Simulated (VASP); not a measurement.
# Ga16As15HC (a cell with a defect) in VASP: further runs, part 2 of 3

VASP 6.6.1. Earlier steps stand in the parts before.

**3. Single point, HSE06**

File POSCAR:

```
Ga16As15HC
1.0
   -5.7448161600      5.7448161600     -5.7448161600
    5.7448161600      5.7448161600      5.7448161600
    5.7448161600     -5.7448161600     -5.7448161600
Ga As C H
16 15 1 1
Direct
    0.0044111610     -0.0008100560     -0.0008805730
   -0.0036031000      0.2464482630      0.7518716410
    0.0589071460      0.4996766130      0.4996046140
   -0.0035946200      0.7519445700      0.2463796520
    0.2496278980      0.0051716180      0.7528412150
    0.2535269450      0.2480881100      0.4996088440
    0.2535140650      0.4996735580      0.2480087660
    0.2496333150      0.7529145530      0.0050980340
    0.5048998280      0.0001666880      0.4996068310
    0.5236240160      0.2871039810      0.2870373820
    0.5049021790      0.4996793250      0.0001030090
    0.5051199280      0.7512655090      0.7511978110
    0.7441426670     -0.0058199620      0.2473468340
    0.7441334600      0.2474093290     -0.0058898220
    0.7361944570      0.4996808200      0.7121748400
    0.7361892000      0.7122452220      0.4996074470
   -0.0088499690     -0.0118520740      0.7420768380
    0.0001119980      0.2428837720      0.4996093390
    0.0000982340      0.4996757020      0.2428126280
   -0.0088469240      0.7421458010     -0.0119255940
    0.2520494490     -0.0017453620      0.4996082730
    0.2511731790      0.2510047330      0.2509329500
    0.2520482410      0.4996802900     -0.0018188930
    0.2569094670      0.7564739940      0.7564004680
    0.5026923160      0.0112085760      0.2536096270
    0.5026828630      0.2536745160      0.0111331590
    0.4998506210      0.4996784740      0.7482884190
    0.4998397960      0.7483480390      0.4996015660
    0.7534739590      0.0010996060      0.0010320450
    0.7486843450      0.2572115290      0.7456081830
    0.7486904270      0.7456756560      0.2571393260
    0.7141839690      0.4996789640      0.4996118300
    0.8076665910      0.4996820560      0.4996136700
```

File INCAR.step1:

```
SYSTEM = Ga16As15HC
PREC = Accurate
ENCUT = 520
EDIFF = 1E-5
ISMEAR = -1
SIGMA = 0.01
LREAL = Auto
LASPH = .TRUE.
NELM = 100
ALGO = Normal
ISIF = 2
LWAVE = .TRUE.
LCHARG = .FALSE.
NBANDS = 166
GGA = PE
LUSENCCL = .FALSE.
```

File INCAR.step2:

```
SYSTEM = Ga16As15HC
PREC = Accurate
ENCUT = 520
EDIFF = 1E-6
ISMEAR = -1
SIGMA = 0.01
LREAL = Auto
LASPH = .TRUE.
NELM = 100
ALGO = Normal
ISIF = 2
LWAVE = .FALSE.
LCHARG = .FALSE.
GGA = PE
LHFCALC = .TRUE.
HFSCREEN = 0.2079
PRECFOCK = Fast
NBANDS = 166
ISTART = 1
LUSENCCL = .FALSE.
```

File KPOINTS:

```
regular mesh
0
G
  1 1 1
  0 0 0
```

Potentials or basis: VASP PAW PBE potentials, release 64 (Ga_d, As, C, H).

Run with:

```
$ cat potpaw_PBE.64/Ga_d/POTCAR potpaw_PBE.64/As/POTCAR potpaw_PBE.64/C/POTCAR potpaw_PBE.64/H/POTCAR > POTCAR
$ cp INCAR.step1 INCAR
$ mpirun -np 1 vasp_gam > vasp.out
$ cp INCAR.step2 INCAR
$ mpirun -np 1 vasp_gam > vasp.out
```

OUTCAR:

```text
SYSTEM = Ga16As15HC
   PREC = Accurate
   ENCUT = 520
   EDIFF = 1E-6
   ISMEAR = -1
   LREAL = Auto
   LASPH = .TRUE.
   NELM = 100
   ISIF = 2
   GGA = PE
   LHFCALC = .TRUE.
   HFSCREEN = 0.2079
   PRECFOCK = Fast
   ISTART = 1

 ion  position               nearest neighbor table
   1  0.004  0.999  0.999-  17 2.48  20 2.48  22 2.49  29 2.51
   2  0.996  0.246  0.752-  30 2.48  23 2.51  18 2.51  17 2.52
   3  0.059  0.500  0.500-  19 2.42  18 2.42  24 2.42
   4  0.996  0.752  0.246-  31 2.48  21 2.51  19 2.51  20 2.52
   5  0.250  0.005  0.753-  17 2.48  21 2.51  24 2.51  26 2.52
   6  0.254  0.248  0.500-  22 2.48  27 2.48  21 2.48  18 2.50
   7  0.254  0.500  0.248-  22 2.48  28 2.48  23 2.48  19 2.50
   8  0.250  0.753  0.005-  20 2.48  23 2.51  24 2.51  25 2.52
   9  0.505  0.000  0.500-  25 2.48  30 2.48  28 2.49  21 2.51
[... 21 lines left out ...]
  31  0.749  0.746  0.257-  11 2.48   4 2.48  13 2.52  16 2.58
  32  0.714  0.500  0.500-  33 0.93  15 2.05  16 2.05  10 2.05
  33  0.808  0.500  0.500-  32 0.93

  LATTYP: Found a body centered cubic cell.
 ALAT       =    11.4896323200

  Lattice vectors:

[... 228 lines left out ...]
 fundamental gap:      1.0963865913
 Fermi energy:         3.2226361816

 k-point     1 :       0.0000    0.0000    0.0000
  band No.  band energies     occupation
      1     -15.0784      2.00000
      2     -14.9922      2.00000
      3     -14.9922      2.00000
      4     -14.8893      2.00000
      5     -14.8893      2.00000
      6     -14.4683      2.00000
[... 148 lines left out ...]
    155       6.3254      0.00000
    156       6.3423      0.00000
 [bands above 156 left out]

------------------------ aborting loop because EDIFF is reached ----------------------------------------

  FORCE on cell =-STRESS in cart. coord.  units (eV):
  Direction    XX          YY          ZZ          XY          YZ          ZX
  --------------------------------------------------------------------------------------
  -------------------------------------------------------------------------------------
  Total      -12.5325690    -12.5320423    -12.5327852     -6.4737080     -6.4042050      6.4725055
  in kB      -26.4766047    -26.4754918    -26.4770613    -13.6765101    -13.5296764     13.6739697
  external PRESSURE =     -26.4763860 kB  Pullay stress =       0.0000000 kB

 VOLUME and BASIS-vectors are now :
 -----------------------------------------------------------------------------
  energy-cutoff  :      520.00
  volume of cell :      758.38
      direct lattice vectors                 reciprocal lattice vectors
    -5.744816160  5.744816160 -5.744816160     0.000000000  0.087034987 -0.087034987
     5.744816160  5.744816160  5.744816160     0.087034987  0.087034987  0.000000000
     5.744816160 -5.744816160 -5.744816160     0.087034987  0.000000000 -0.087034987

 POSITION                                       TOTAL-FORCE (eV/Angst)
 -----------------------------------------------------------------------------------
     11.45458      0.02575     -0.02494        -0.001655      0.003071     -0.003191
      0.01105      2.82055     -8.62768         0.005611     -0.006175     -0.005720
      5.40228      0.33882     -0.33800        -0.008066      0.009712     -0.010302
      0.01102      8.62854     -2.81979         0.005511      0.005248      0.006362
      2.92058     -2.86116     -5.72929         0.006654      0.005540      0.004995
      2.83892      0.01153     -2.90141        -0.006300      0.018825     -0.006988
[... 25 lines left out ...]
      1.63789      4.10324     -4.10247         4.915941     -4.916922      4.918529
      1.10087      4.64029     -4.63950        -4.993704      4.994795     -4.994858
 -----------------------------------------------------------------------------------
    total drift:                               -0.052637      0.027191     -0.018437

  FREE ENERGIE OF THE ION-ELECTRON SYSTEM (eV)
  ---------------------------------------------------
  free  energy   TOTEN  =      -160.0954562181 eV

  energy  without entropy=     -160.0954562181  energy(sigma->0) =     -160.09545622
```

It took 9.7 min on 1 × NVIDIA H100 80GB with 1 thread of AMD EPYC 7R13 (Zen 3), shared host; peak memory 1.8 GiB.

Results:

- Free energy: -160.0955 eV
- Pressure: -2.6 GPa
- Largest force: 8.651 eV/Å
- Band gap on the k mesh: 1.10 eV

Forces in eV/Å, atoms in the order of the input:
```
Ga  -0.002  0.003 -0.003
Ga   0.006 -0.006 -0.006
Ga  -0.008  0.010 -0.010
Ga   0.006  0.005  0.006
Ga   0.007  0.006  0.005
Ga  -0.006  0.019 -0.007
Ga  -0.006  0.007 -0.019
Ga   0.007 -0.005 -0.006
Ga  -0.003  0.002 -0.003
Ga   0.065  0.003 -0.004
Ga  -0.002  0.003 -0.002
Ga  -0.018  0.008 -0.007
Ga  -0.005 -0.006  0.005
Ga  -0.005 -0.005  0.006
Ga  -0.001  0.002  0.062
Ga  -0.001 -0.063 -0.003
As   0.012 -0.001 -0.006
As   0.028  0.014  0.029
As   0.028 -0.029 -0.015
As   0.013  0.008  0.000
As  -0.002 -0.005 -0.005
As   0.002 -0.001  0.001
As  -0.001  0.004  0.006
As  -0.015 -0.027  0.028
As   0.001 -0.013 -0.009
As   0.000  0.009  0.012
As  -0.004 -0.001  0.009
As  -0.004 -0.008  0.002
As   0.003  0.004 -0.003
As  -0.008 -0.013  0.001
As  -0.007 -0.001  0.012
C    4.916 -4.917  4.919
H   -4.994  4.995 -4.995
```

Levels at points of the mesh, in eV from the valence-band top:
```
           k point  band 141  band 142  band 143  band 144  band 145  band 146  band 147  band 148
(0.00, 0.00, 0.00)     -0.89     -0.10      0.00      0.00      1.10      1.83      2.28      2.28
```

Caveat: the k points lie up to 0.77 Å⁻¹ apart; the PAW data sets were made with another functional, which shifts forces and pressure a little.

**4. Single point, HSE06**

POSCAR, as its differences from that of step 3:

```diff
@@ -39,3 +39,3 @@
     0.7486904270      0.7456756560      0.2571393260
-    0.7141839690      0.4996789640      0.4996118300
-    0.8076665910      0.4996820560      0.4996136700
+    0.7135596850      0.4996789460      0.4996118260
+    0.8153390340      0.4996822680      0.4996137400
```

File INCAR.step1:

```
ALGO = Normal ; EDIFF = 1E-5
ENCUT = 520 ; GGA = PE
ISIF = 2 ; ISMEAR = -1
LASPH = True ; LCHARG = False
LREAL = Auto ; LUSENCCL = False
LWAVE = True ; NBANDS = 166
NELM = 80 ; PREC = Accurate
SIGMA = 0.01
```

File INCAR.step2:

```
ALGO = Normal ; EDIFF = 1E-6
ENCUT = 520 ; GGA = PE
HFSCREEN = 0.2079 ; ISIF = 2
ISMEAR = -1 ; ISTART = 1
LASPH = True ; LCHARG = False
LHFCALC = True ; LREAL = Auto
LUSENCCL = False ; LWAVE = False
NBANDS = 166 ; NELM = 80
PREC = Accurate ; PRECFOCK = Fast
SIGMA = 0.01
```

File KPOINTS:

```
k-points
0
Gamma
  1 1 1
```

Run with:

```
$ cat potpaw_PBE.64/Ga_d/POTCAR potpaw_PBE.64/As/POTCAR potpaw_PBE.64/C/POTCAR potpaw_PBE.64/H/POTCAR > POTCAR
$ cp INCAR.step1 INCAR
$ mpirun -np 1 vasp_gam > vasp.out
$ cp INCAR.step2 INCAR
$ mpirun -np 1 vasp_gam > vasp.out
```

Run time: 8.5 min. Hardware: 1 × NVIDIA H100 80GB with 1 thread of AMD EPYC 7R13 (Zen 3), shared host; peak memory 1.8 GiB.

Results (log left out):

| Property | Result |
| --- | --- |
| Free energy | -160.5723 eV |
| Pressure | -3.0 GPa |
| Largest force | 3.336 eV/Å |
| Band gap on the k mesh | 1.09 eV |

Forces on the atoms (eV/Å):
```
Ga   0.000  0.002 -0.002
Ga   0.004 -0.004 -0.002
Ga  -0.008  0.010 -0.010
Ga   0.004  0.002  0.004
Ga   0.005  0.002  0.004
Ga  -0.003  0.011 -0.004
Ga  -0.003  0.004 -0.011
Ga   0.005 -0.004 -0.003
Ga  -0.002  0.001 -0.002
Ga   0.036 -0.002  0.001
Ga  -0.002  0.002 -0.001
Ga  -0.010  0.005 -0.004
Ga  -0.001 -0.004  0.004
Ga  -0.002 -0.004  0.004
Ga   0.004 -0.003  0.033
Ga   0.004 -0.033  0.002
As   0.009  0.000 -0.004
As   0.014  0.007  0.015
As   0.014 -0.016 -0.009
As   0.010  0.006  0.000
As  -0.002 -0.002 -0.004
As   0.002  0.001 -0.001
As  -0.001  0.004  0.003
As  -0.008 -0.014  0.015
As   0.001 -0.010 -0.007
As   0.000  0.008  0.010
As  -0.006  0.001  0.009
As  -0.006 -0.008  0.000
As   0.000  0.004 -0.002
As  -0.007 -0.010  0.001
As  -0.006  0.000  0.009
C    1.880 -1.881  1.880
H   -1.925  1.926 -1.926
```

Stress tensor (GPa, compression positive):
```
-2.97 -1.03  1.03
-1.03 -2.97 -1.01
 1.03 -1.01 -2.97
```

Levels at points of the mesh, in eV from the valence-band top:
| k point | band 141 | band 142 | band 143 | band 144 | band 145 | band 146 | band 147 | band 148 |
| --- | --- | --- | --- | --- | --- | --- | --- | --- |
| (0.00, 0.00, 0.00) | -0.89 | -0.09 | 0.00 | 0.00 | 1.09 | 1.83 | 2.28 | 2.28 |

Caveat: the k points lie up to 0.77 Å⁻¹ apart; the PAW data sets were made with another functional, which shifts forces and pressure a little.

**5. Single point, HSE06**

POSCAR, as its differences from that of step 4:

```diff
@@ -39,3 +39,3 @@
     0.7486904270      0.7456756560      0.2571393260
-    0.7135596850      0.4996789460      0.4996118260
-    0.8153390340      0.4996822680      0.4996137400
+    0.7116868320      0.4996788940      0.4996118120
+    0.8383563610      0.4996829040      0.4996139530
```

File INCAR.step1:

```
SYSTEM = Ga16As15HC
  PREC = Accurate
  ENCUT = 520
  EDIFF = 1E-5
  ISMEAR = -1
  SIGMA = 0.01
  LREAL = Auto
  LASPH = .TRUE.
  NELM = 80
  ALGO = Normal
  ISIF = 2
  LWAVE = .TRUE.
  LCHARG = .FALSE.
  NBANDS = 166
  GGA = PE
  LUSENCCL = .FALSE.
```

File INCAR.step2:

```
SYSTEM = Ga16As15HC
  PREC = Accurate
  ENCUT = 520
  EDIFF = 1E-7
  ISMEAR = -1
  SIGMA = 0.01
  LREAL = Auto
  LASPH = .TRUE.
  NELM = 80
  ALGO = Normal
  ISIF = 2
  LWAVE = .FALSE.
  LCHARG = .FALSE.
  GGA = PE
  LHFCALC = .TRUE.
  HFSCREEN = 0.2079
  PRECFOCK = Fast
  NBANDS = 166
  ISTART = 1
  LUSENCCL = .FALSE.
```

File KPOINTS:

```
regular mesh
0
G
  1 1 1
  0 0 0
```

Run with:

```
$ cat potpaw_PBE.64/Ga_d/POTCAR potpaw_PBE.64/As/POTCAR potpaw_PBE.64/C/POTCAR potpaw_PBE.64/H/POTCAR > POTCAR
$ cp INCAR.step1 INCAR
$ mpirun -np 1 vasp_gam > vasp.out
$ cp INCAR.step2 INCAR
$ mpirun -np 1 vasp_gam > vasp.out
```

Run time: 12 min. Hardware: 1 × NVIDIA H100 80GB with 1 thread of AMD EPYC 7R13 (Zen 3), shared host; peak memory 1.8 GiB.

The run converged. Its results:

```yaml
Free_energy: -160.4085 eV
Pressure: -3.5 GPa
Largest_force: 3.027 eV/Å
Band_gap_on_the_k_mesh: 1.08 eV
```

Forces on the atoms (eV/Å):
```
Ga  -0.003 -0.005  0.004
Ga  -0.003  0.008  0.012
Ga   0.060 -0.058  0.058
Ga  -0.003 -0.012 -0.008
Ga  -0.007 -0.012 -0.004
Ga   0.010 -0.032  0.009
Ga   0.010 -0.010  0.032
Ga  -0.007  0.004  0.011
Ga   0.005  0.004  0.005
Ga  -0.090 -0.013  0.012
Ga   0.005 -0.005 -0.004
Ga   0.033 -0.009  0.009
Ga   0.013  0.008 -0.004
Ga   0.013  0.004 -0.008
Ga   0.015 -0.014 -0.094
Ga   0.015  0.093  0.013
As  -0.002 -0.002  0.000
As  -0.050 -0.011 -0.049
As  -0.050  0.048  0.010
As  -0.001  0.002  0.002
As  -0.007  0.012 -0.009
As   0.014  0.024 -0.024
As  -0.006  0.009 -0.011
As   0.011  0.050 -0.049
As   0.002  0.001 -0.003
As   0.002  0.003 -0.001
As  -0.029  0.024  0.020
As  -0.029 -0.019 -0.023
As  -0.014  0.009 -0.007
As  -0.002  0.001  0.002
As  -0.001 -0.002 -0.002
C   -1.652  1.648 -1.647
H    1.748 -1.748  1.747
```

Stress tensor (GPa, compression positive):
```
-3.47 -0.45  0.45
-0.45 -3.47 -0.43
 0.45 -0.43 -3.47
```

Levels at points of the mesh, in eV from the valence-band top:
```
           k point  band 142  band 143  band 144  band 145  band 146  band 147
(0.00, 0.00, 0.00)     -0.04      0.00      0.00      1.08      1.80      2.25
```

Caveat: the k points lie up to 0.77 Å⁻¹ apart; the PAW data sets were made with another functional, which shifts forces and pressure a little.

(Continued in part 3 of 3.)
